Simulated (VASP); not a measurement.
**Band-edge properties of CaC2**

Wanted: where the band edges of CaC2 lie, how heavy the carriers are and how strain moves the gap. The start is a computed cell from the Materials Project.

Program: VASP 6.6.1. Level of theory: PBEsol; plane waves and PAW (Ca_sv, C), in the first sound run; inputs show where later runs differ. Results are calculated unless marked as measured.

### Step 1. The starting structure

Symmetry: I4/mmm, No. 139, tetragonal system. Conventional cell: a = 3.869 Å, b = 3.869 Å, c = 6.404 Å, α = 90.00°, β = 90.00°, γ = 90.00°. Ca has 10 C at 2.58 to 2.81 Å nearest. C has 1 C at 1.25 Å and 5 Ca at 2.58 to 2.81 Å nearest. Farther neighbours are not listed.

Coordinates:

```
Ca C
1.0
    -1.93430    1.93430    3.20211
     1.93430   -1.93430    3.20211
     1.93430    1.93430   -3.20211
Ca C
1 2
Cartesian
  0.0000 0.0000 0.0000
  0.0000 0.0000 3.8290
  0.0000 0.0000 2.5752
```

### Step 2. Relaxation of the atoms

The cell is kept as given; the atoms are relaxed first, so that no residual force shifts the band edges.

File INCAR:

```
SYSTEM = CaC2
PREC = Accurate
ENCUT = 520
EDIFF = 1E-06
NELM = 100
ISMEAR = 0
SIGMA = 0.02
LREAL = .FALSE.
ALGO = Normal
GGA = PS
NBANDS = 15
LORBIT = 11
LWAVE = .FALSE.
LCHARG = .FALSE.
KPAR = 4
IBRION = 2
NSW = 40
ISIF = 2
EDIFFG = -0.005
```

File POSCAR:

```
CaC2
1.0
   -1.9342990000      1.9342990000      3.2021110000
    1.9342990000     -1.9342990000      3.2021110000
    1.9342990000      1.9342990000     -3.2021110000
Ca C
1 2
Direct
    0.0000000000      0.0000000000      0.0000000000
    0.5978930000      0.5978930000      0.0000000000
    0.4021070000      0.4021070000      0.0000000000
```

File KPOINTS:

```
Automatic mesh
0
Gamma
10 10 10
0 0 0
```

PAW data sets: Ca_sv and C (PBE family, release 64).

Command:

```console
> mpirun -np 4 vasp_std
```

The program printed:

```text
[banner, memory and clock lines left out]
running    4 mpi-ranks, on    1 nodes
 distrk:  each k-point on    1 cores,    4 groups
 distr:  one band on    1 cores,    1 groups

 POSCAR found type information on POSCAR CaC
 POSCAR found :  2 types and       3 ions
|                                                                             |
|               ----> ADVICE to this user running VASP <----                  |
|                                                                             |
|     You enforced a specific xc type in the INCAR file but a different       |
|     [... a line on the potential file left out ...]
|     I HOPE YOU KNOW WHAT YOU ARE DOING!                                     |
|                                                                             |

 LDA part: xc-table for (Slater+PW92), standard interpolation
 POSCAR, INCAR and KPOINTS ok, starting setup
 FFT: planning ... GRIDC
 FFT: planning ... GRID_SOFT
 FFT: planning ... GRID
 WAVECAR not read
 entering main loop
       N       E                     dE             d eps       ncg     rms          rms(c)
DAV:   1     0.114146147917E+03    0.11415E+03   -0.89887E+03  3060   0.114E+03
DAV:   2    -0.176036808306E+02   -0.13175E+03   -0.12643E+03  3788   0.277E+02
DAV:   3    -0.234086969985E+02   -0.58050E+01   -0.57796E+01  4166   0.580E+01
DAV:   4    -0.236686657983E+02   -0.25997E+00   -0.25989E+00  5015   0.104E+01
DAV:   5    -0.236701136837E+02   -0.14479E-02   -0.14478E-02  4150   0.838E-01    0.888E+00
DAV:   6    -0.213523293500E+02    0.23178E+01   -0.50464E+00  3669   0.123E+01    0.430E+00
DAV:   7    -0.211617834327E+02    0.19055E+00   -0.14378E+00  4555   0.635E+00    0.172E+00
DAV:   8    -0.211633663495E+02   -0.15829E-02   -0.22826E-01  3760   0.305E+00    0.468E-01
DAV:   9    -0.211553875615E+02    0.79788E-02   -0.36560E-02  3874   0.116E+00    0.130E-01
DAV:  10    -0.211559035494E+02   -0.51599E-03   -0.38346E-03  4717   0.386E-01    0.705E-02
DAV:  11    -0.211559943930E+02   -0.90844E-04   -0.14476E-04  4298   0.844E-02    0.513E-02
DAV:  12    -0.211559342248E+02    0.60168E-04   -0.25292E-04  3802   0.110E-01    0.789E-03
DAV:  13    -0.211559362126E+02   -0.19877E-05   -0.20309E-05  4436   0.317E-02    0.485E-03
DAV:  14    -0.211559359636E+02    0.24891E-06   -0.56298E-07  2617   0.674E-03
   1 F= -.21155936E+02 E0= -.21155936E+02  d E =-.211559E+02
 curvature:   0.00 expect dE= 0.000E+00 dE for cont linesearch  0.000E+00
 trial: gam= 0.00000 g(F)=  0.561E-01 g(S)=  0.000E+00 ort = 0.000E+00 (trialstep = 0.100E+01)
 search vector abs. value=  0.561E-01
 bond charge predicted
       N       E                     dE             d eps       ncg     rms          rms(c)
DAV:   1    -0.210673137283E+02    0.88622E-01   -0.89708E+00  3060   0.176E+01    0.113E+00
DAV:   2    -0.210290524293E+02    0.38261E-01   -0.16921E-01  3802   0.240E+00    0.606E-01
DAV:   3    -0.210240455237E+02    0.50069E-02   -0.30069E-02  3900   0.890E-01    0.284E-01
DAV:   4    -0.210239701721E+02    0.75352E-04   -0.30217E-03  3809   0.340E-01    0.108E-01
DAV:   5    -0.210239242480E+02    0.45924E-04   -0.42429E-04  3557   0.117E-01    0.184E-02
DAV:   6    -0.210239170884E+02    0.71597E-05   -0.48594E-05  3908   0.471E-02    0.770E-03
DAV:   7    -0.210239161324E+02    0.95599E-06   -0.42610E-06  3983   0.109E-02
   2 F= -.21023916E+02 E0= -.21023916E+02  d E =0.132020E+00
 trial-energy change:    0.132020  1 .order    0.118923   -0.056072    0.293918
 step:   0.1341(harm=  0.1602)  dis= 0.00493  next Energy=   -21.159665 (dE=-0.373E-02)
 bond charge predicted
       N       E                     dE             d eps       ncg     rms          rms(c)
DAV:   1    -0.211910186771E+02   -0.16710E+00   -0.66316E+00  3060   0.149E+01    0.992E-01
DAV:   2    -0.211642053579E+02    0.26813E-01   -0.11040E-01  3844   0.204E+00    0.512E-01
DAV:   3    -0.211598275018E+02    0.43779E-02   -0.31918E-02  3865   0.902E-01    0.197E-01
DAV:   4    -0.211598250637E+02    0.24381E-05   -0.53818E-03  3648   0.430E-01    0.102E-01
DAV:   5    -0.211596430709E+02    0.18199E-03   -0.10551E-03  3830   0.182E-01    0.166E-02
DAV:   6    -0.211596402813E+02    0.27897E-05   -0.62126E-05  3726   0.506E-02    0.531E-03
DAV:   7    -0.211596404545E+02   -0.17323E-06   -0.35049E-06  4148   0.972E-03
   3 F= -.21159640E+02 E0= -.21159640E+02  d E =-.370449E-02
 curvature:  -0.08 expect dE=-0.469E-07 dE for cont linesearch -0.469E-07
 trial: gam= 0.00000 g(F)=  0.586E-06 g(S)=  0.000E+00 ort =-0.181E-03 (trialstep = 0.827E+00)
 search vector abs. value=  0.586E-06
 reached required accuracy - stopping structural energy minimisation
```

The job ended after 41 s (4 MPI ranks of AMD EPYC 7R43, shared host; peak memory 0.81 GiB; 2.7 min of CPU time).

The logs omit lines about the potential files and the build; timing stands in the text.

Parts of OUTCAR (step 2):

```text
ion  position               nearest neighbor table
   1  0.000  0.000  0.000-   2 2.58   3 2.58
   2  0.598  0.598  0.000-   3 1.25   1 2.58
   3  0.402  0.402  0.000-   2 1.25   1 2.58

  LATTYP: Found a body centered tetragonal cell.
 ALAT       =     3.8685980000
 C/A-ratio  =     1.6554374479

 Subroutine GETGRP returns: Found 16 space group operations
 (whereof 16 operations were pure point group operations)

The static configuration has the point symmetry D_4h.

 Found    102 irreducible k-points:

   k-points           NKPTS =    102   k-points in BZ     NKDIM =    102   number of bands    NBANDS=     15

   dimension x,y,z NGX =    32 NGY =   32 NGZ =   32
   dimension x,y,z NGXF=    64 NGYF=   64 NGZF=   64

   ENCUT  =  520.0 eV  38.22 Ry    6.18 a.u.   7.83  7.83  7.83*2*pi/ulx,y,z

   NELECT =      18.0000    total number of electrons

 k-points in reciprocal lattice and weights: Automatic mesh
   0.00000000  0.00000000  0.00000000       0.001
   0.10000000  0.00000000  0.00000000       0.008
   0.20000000  0.00000000  0.00000000       0.008
   0.30000000 -0.00000000  0.00000000       0.008
   0.40000000  0.00000000  0.00000000       0.008
   0.50000000  0.00000000  0.00000000       0.004
   0.10000000  0.10000000  0.00000000       0.008
   0.20000000  0.10000000  0.00000000       0.016
   0.30000000  0.10000000  0.00000000       0.016
[...]
-0.40000000 -0.40000000  0.40000000       0.002
   0.50000000  0.50000000  0.50000000       0.001

 average (electrostatic) potential at core
       1 -46.1710       2 -51.2120       3 -51.2120

 E-fermi :   1.6142

 k-point     1 :       0.0000    0.0000    0.0000
  band No.  band energies     occupation
    ...
      5     -11.4257      2.00000
      6      -1.3007      2.00000
      7      -0.8476      2.00000
      8       0.4437      2.00000
      9       0.4437      2.00000
     10       4.5209      0.00000
     11       4.5209      0.00000
     12       5.7138      0.00000
     13       6.5478      0.00000
     14       7.2872      0.00000
    ...

 k-point     2 :       0.1000    0.0000    0.0000
  band No.  band energies     occupation
    ...
      5     -11.3822      2.00000
      6      -1.6180      2.00000
      7      -0.6071      2.00000
      8       0.3429      2.00000
      9       0.3441      2.00000
     10       4.5940      0.00000
     11       4.6702      0.00000
     12       5.8457      0.00000
     13       6.7740      0.00000
     14       7.4709      0.00000
    ...

 k-point     3 :       0.2000    0.0000    0.0000
  band No.  band energies     occupation
    ...
      5     -11.2673      2.00000
      6      -2.0845      2.00000
      7      -0.4748      2.00000
      8       0.1056      2.00000
      9       0.2451      2.00000
     10       4.8345      0.00000
     11       5.0887      0.00000
     12       6.2204      0.00000
     13       7.3630      0.00000
     14       7.9621      0.00000
    ...

  Total       -0.4818697     -0.4818697     -0.7300235      0.0000000      0.0000000      0.0000000
  in kB      -16.1100393    -16.1100393    -24.4064075      0.0000000      0.0000000      0.0000000
  external PRESSURE =     -18.8754953 kB  Pullay stress =       0.0000000 kB

  energy-cutoff  :      520.00
  volume of cell :       47.92
      direct lattice vectors                 reciprocal lattice vectors
    -1.934299000  1.934299000  3.202111000     0.000000000  0.258491578  0.156146992
     1.934299000 -1.934299000  3.202111000     0.258491578  0.000000000  0.156146992
     1.934299000  1.934299000 -3.202111000     0.258491578  0.258491578  0.000000000

 POSITION                                       TOTAL-FORCE (eV/Angst)
 -----------------------------------------------------------------------------------
      0.00000      0.00000     -0.00000        -0.000000     -0.000000      0.000000
      0.00000      0.00000      3.83397         0.000000      0.000000     -0.002464
      0.00000      0.00000      2.57025        -0.000000     -0.000000      0.002464
 -----------------------------------------------------------------------------------
    total drift:                               -0.000000      0.000000      0.000000

  FREE ENERGIE OF THE ION-ELECTRON SYSTEM (eV)
  ---------------------------------------------------
  free  energy   TOTEN  =       -21.1596404545 eV

  energy  without entropy=      -21.1596404545  energy(sigma->0) =      -21.15964045

 reached required accuracy - stopping structural energy minimisation

 total charge
# of ion       s       p       d       tot
------------------------------------------
    1        2.028   5.861   0.211   8.101
    2        0.929   1.575   0.000   2.505
    3        0.929   1.575   0.000   2.505
--------------------------------------------------
tot          3.887   9.011   0.211  13.110

[... 3 further parts left out ...]
```

CONTCAR:

```
CaC2
   1.00000000000000
    -1.9342990000000000    1.9342990000000000    3.2021109999999999
     1.9342990000000000   -1.9342990000000000    3.2021109999999999
     1.9342990000000000    1.9342990000000000   -3.2021109999999999
  Ca              C
     1     2
Direct
     0.0000000000000000    0.0000000000000000    0.0000000000000000
     0.5986632770587145    0.5986632770587145    0.0000000000000000
     0.4013367229412855    0.4013367229412855    0.0000000000000000
```

The gap is read on the k-mesh alone, so it is an upper bound where the band edges lie off the mesh. The PAW data sets were made with PBE, which is usual practice but a small mismatch for other functionals. The run keeps the 16 symmetry operations of its start, so it cannot find a distortion of lower symmetry.

Relaxation path:

```tsv
step	energy less that of the first step (eV)	largest force (eV/Å)
1	0.0000	0.7623
2	0.1320	3.9960
3	-0.0037	0.0025
```

Numbers from this step:

```
SCF cycles                     : 28
electrons                      : 18
bands                          : 15
irreducible k-points           : 102
symmetry operations            : 16
free energy (TOTEN)            : -21.16 eV
Fermi energy                   : 1.614 eV
pressure                       : -1.888 GPa
metallic                       : no
valence top at k               : -0.4, -0.4, 0.4
conduction bottom at k         : 0.5, 0.5, 0
least direct gap at k          : 0.5, 0.5, 0
gap on the k-mesh              : 1.146 eV
least direct gap on the k-mesh : 2.215 eV
```

The relaxation ends 1.2 meV an atom lower, with a largest force of 0.0025 eV/Å.

(Continued in part 2 of 11.)

[Lines on the potential files, build, host, timing and source positions are cut from VASP's logs without a mark.]

[Logs are printed without paths, hosts, clocks, repeated set-up lines and the standing remarks that a program may print on its own settings, such as how far it seeks lower states.]

[Hosts, paths, dates, database ids (printed as entryN), source tags and the programs' standing remarks are cut or masked in the printed files.]

[In band tables of VASP the shares of atoms and orbitals are scaled to a sum of 1 inside the atoms' spheres.]
